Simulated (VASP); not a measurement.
# Ta3Ru (Cmmm) in VASP: further runs, part 2 of 2

VASP 6.6.1. Earlier steps stand in the parts before.

## 5. Single point, PBEsol (strain +0.0150 x Voigt [1, 1, 0, 0, 0, 0])

INCAR

```
PREC = Accurate ; ENCUT = 520
EDIFF = 1E-7 ; ISMEAR = 0
SIGMA = 0.15 ; LREAL = False
LASPH = True ; NELM = 60
ALGO = Fast ; ISIF = 2
LWAVE = False ; LCHARG = True
GGA = PS ; LELF = True
LVHAR = True ; NBANDS = 32
```

KPOINTS

```
Automatic mesh
0
Gamma
  18 18 6
```

POSCAR

```
Ta3Ru
1.0
    1.6591416279     -2.3528176526      0.0000000000
    1.6591416279      2.3528176526      0.0000000000
    0.0000000000      0.0000000000      8.7457723147
Ta Ru
3 1
Direct
    0.5000000000      0.5000000000      0.7635524492
    0.0000000000      0.0000000000      0.5000000000
    0.5000000000      0.5000000000      0.2364475508
    0.0000000000      0.0000000000      0.0000000000
```

Potentials or basis: VASP PAW PBE potentials, release 64 (Ta_pv, Ru_pv).

Command:

```
$ cat potpaw_PBE.64/Ta_pv/POTCAR potpaw_PBE.64/Ru_pv/POTCAR > POTCAR
$ mpirun -np 1 vasp_std > vasp.out
```

OUTCAR:

```text
PREC = Accurate
   ENCUT = 520
   EDIFF = 1E-7
   ISMEAR = 0
   LREAL = False
   LASPH = True
   NELM = 60
   ISIF = 2
   GGA = PS

 ion  position               nearest neighbor table
   1  0.500  0.500  0.764-   4 2.65   4 2.65   2 2.84   2 2.84   4 3.13   4 3.13   2 3.29   2 3.29

   2  0.000  0.000  0.500-   1 2.84   3 2.84   1 2.84   3 2.84   1 3.29   3 3.29   1 3.29   3 3.29

   3  0.500  0.500  0.236-   4 2.65   4 2.65   2 2.84   2 2.84   4 3.13   4 3.13   2 3.29   2 3.29

   4  0.000  0.000  0.000-   1 2.65   3 2.65   1 2.65   3 2.65   1 3.13   3 3.13   1 3.13   3 3.13

  LATTYP: Found a base centered orthorhombic cell.
 ALAT       =     3.3182832558
 B/A-ratio  =     1.4180933159
 C/A-ratio  =     2.6356316325

  Lattice vectors:

 A1 = (   1.6591416279,  -2.3528176526,   0.0000000000)
 A2 = (   1.6591416279,   2.3528176526,   0.0000000000)
 A3 = (   0.0000000000,   0.0000000000,   8.7457723147)

Analysis of symmetry for initial positions (statically):
=====================================================================
 Subroutine PRICEL returns:
 Original cell was already a primitive cell.

[... 176 lines left out ...]

 val. band max:        6.8793848415   @ k =   0.5000  -0.0000   0.3333
 cond. band min:       6.8814977185   @ k =  -0.1667   0.0556   0.3333
 fundamental gap:      0.0021128770
 Fermi energy:         6.8803088275

 k-point     1 :       0.0000    0.0000    0.0000
  band No.  band energies     occupation
      1     -35.9082      2.00000
      2     -35.7127      2.00000
      3     -35.5265      2.00000
      4     -27.4629      2.00000
      5     -27.2128      2.00000
      6     -26.8366      2.00000
[... 829 lines left out ...]
     31      10.1580      0.00000
     32      10.5564      0.00000

 [... further k-points ...]

------------------------ aborting loop because EDIFF is reached ----------------------------------------

  FORCE on cell =-STRESS in cart. coord.  units (eV):
  Direction    XX          YY          ZZ          XY          YZ          ZX
  --------------------------------------------------------------------------------------
  -------------------------------------------------------------------------------------
  Total       -2.5462779     -3.1599808     -2.1833875      0.0000000      0.0000000      0.0000000
  in kB      -59.7470542    -74.1472653    -51.2320239      0.0000000      0.0000000      0.0000000
  external PRESSURE =     -61.7087811 kB  Pullay stress =       0.0000000 kB

 VOLUME and BASIS-vectors are now :
 -----------------------------------------------------------------------------
  energy-cutoff  :      520.00
  volume of cell :       68.28
      direct lattice vectors                 reciprocal lattice vectors
     1.659141628 -2.352817653  0.000000000     0.301360650 -0.212511156  0.000000000
     1.659141628  2.352817653  0.000000000     0.301360650  0.212511156  0.000000000
     0.000000000  0.000000000  8.745772315     0.000000000  0.000000000  0.114340960

 POSITION                                       TOTAL-FORCE (eV/Angst)
 -----------------------------------------------------------------------------------
      1.65914      0.00000      6.67786         0.000000      0.000000      0.066835
      0.00000      0.00000      4.37289        -0.000000      0.000000      0.000000
      1.65914      0.00000      2.06792         0.000000      0.000000     -0.066835
      0.00000      0.00000      0.00000        -0.000000      0.000000      0.000000
 -----------------------------------------------------------------------------------
    total drift:                                0.000000     -0.000000     -0.000000

  FREE ENERGIE OF THE ION-ELECTRON SYSTEM (eV)
  ---------------------------------------------------
  free  energy   TOTEN  =       -48.1822141034 eV

  energy  without entropy=      -48.1365155622  energy(sigma->0) =      -48.15936483
```

stdout:

```text
POSCAR found type information on POSCAR TaRu
 POSCAR found :  2 types and       4 ions
 scaLAPACK will be used
 -----------------------------------------------------------------------------
|                                                                             |
|                                                                             |
|     You enforced a specific xc type in the INCAR file but a different       |
|     I HOPE YOU KNOW WHAT YOU ARE DOING!                                     |
|                                                                             |
 -----------------------------------------------------------------------------

 LDA part: xc-table for (Slater+PW92), standard interpolation
 POSCAR, INCAR and KPOINTS ok, starting setup
 FFT: planning ... GRIDC
 FFT: planning ... GRID_SOFT
 FFT: planning ... GRID
 WAVECAR not read
 entering main loop
WARNING in EDDRMM: call to ZHEGV failed, returncode =   8  4     31
```

It took 18 min on 1 thread of Intel Xeon Platinum 8259CL at 2.50GHz (Skylake/Cascade Lake), shared host; peak memory 0.72 GiB.

Results:

| Quantity | Value |
| --- | --- |
| Free energy | -48.1822 eV |
| Pressure | -6.2 GPa |
| Largest force | 0.067 eV/Å |
| Band gap on the k mesh | zero (an odd number of electrons rules out a gap without spin polarisation) |

Forces in eV/Å, atoms in the order of the input:
```
Ta   0.000  0.000  0.067
Ta   0.000  0.000  0.000
Ta   0.000  0.000 -0.067
Ru   0.000  0.000  0.000
```

Caveat: the cell differs from its parent crystal (strain +0.0150 x Voigt [1, 1, 0, 0, 0, 0]); the cell stands under tension; the PAW data sets were made with another functional, which shifts forces and pressure a little; spin-orbit coupling is left out, which moves the levels of the heavy elements.

## 6. The runs side by side

```tsv
cell	further INCAR settings	gap on the mesh (eV)	pressure (GPa)	largest force (eV/Å)
a = 2.780, b = 2.780, c = 8.746 Å, angles 90.0, 90.0, 109.6°, 4 atoms	ALGO = Fast; EDIFF = 1e-06; NBANDS = 32	none	10.4	0.10
a = 2.808, b = 2.808, c = 8.746 Å, angles 90.0, 90.0, 109.6°, 4 atoms	ALGO = Fast; EDIFF = 1e-07; NBANDS = 32	none	5.1	0.05
a = 2.851, b = 2.851, c = 8.746 Å, angles 90.0, 90.0, 109.6°, 4 atoms	ALGO = Fast; EDIFF = 1e-06; NBANDS = 32	none	-1.9	0.02
a = 2.879, b = 2.879, c = 8.746 Å, angles 90.0, 90.0, 109.6°, 4 atoms	ALGO = Fast; EDIFF = 1e-07; NBANDS = 32	none	-6.2	0.07
```

Alike in all rows: task single point; level PBEsol; potentials or basis VASP PAW PBE potentials, release 64 (Ta_pv, Ru_pv); no spin polarisation; k mesh 18 × 18 × 6; cutoff (eV) 520; smearing gaussian 0.15 eV.

Caveats: the PAW data sets were made with another functional, which shifts forces and pressure a little; spin-orbit coupling is left out, which moves the levels of the heavy elements; the cell stands under pressure (at least some runs); the cell stands under tension (at least some runs).

Absolute energies hang on the potentials; compare differences alone.
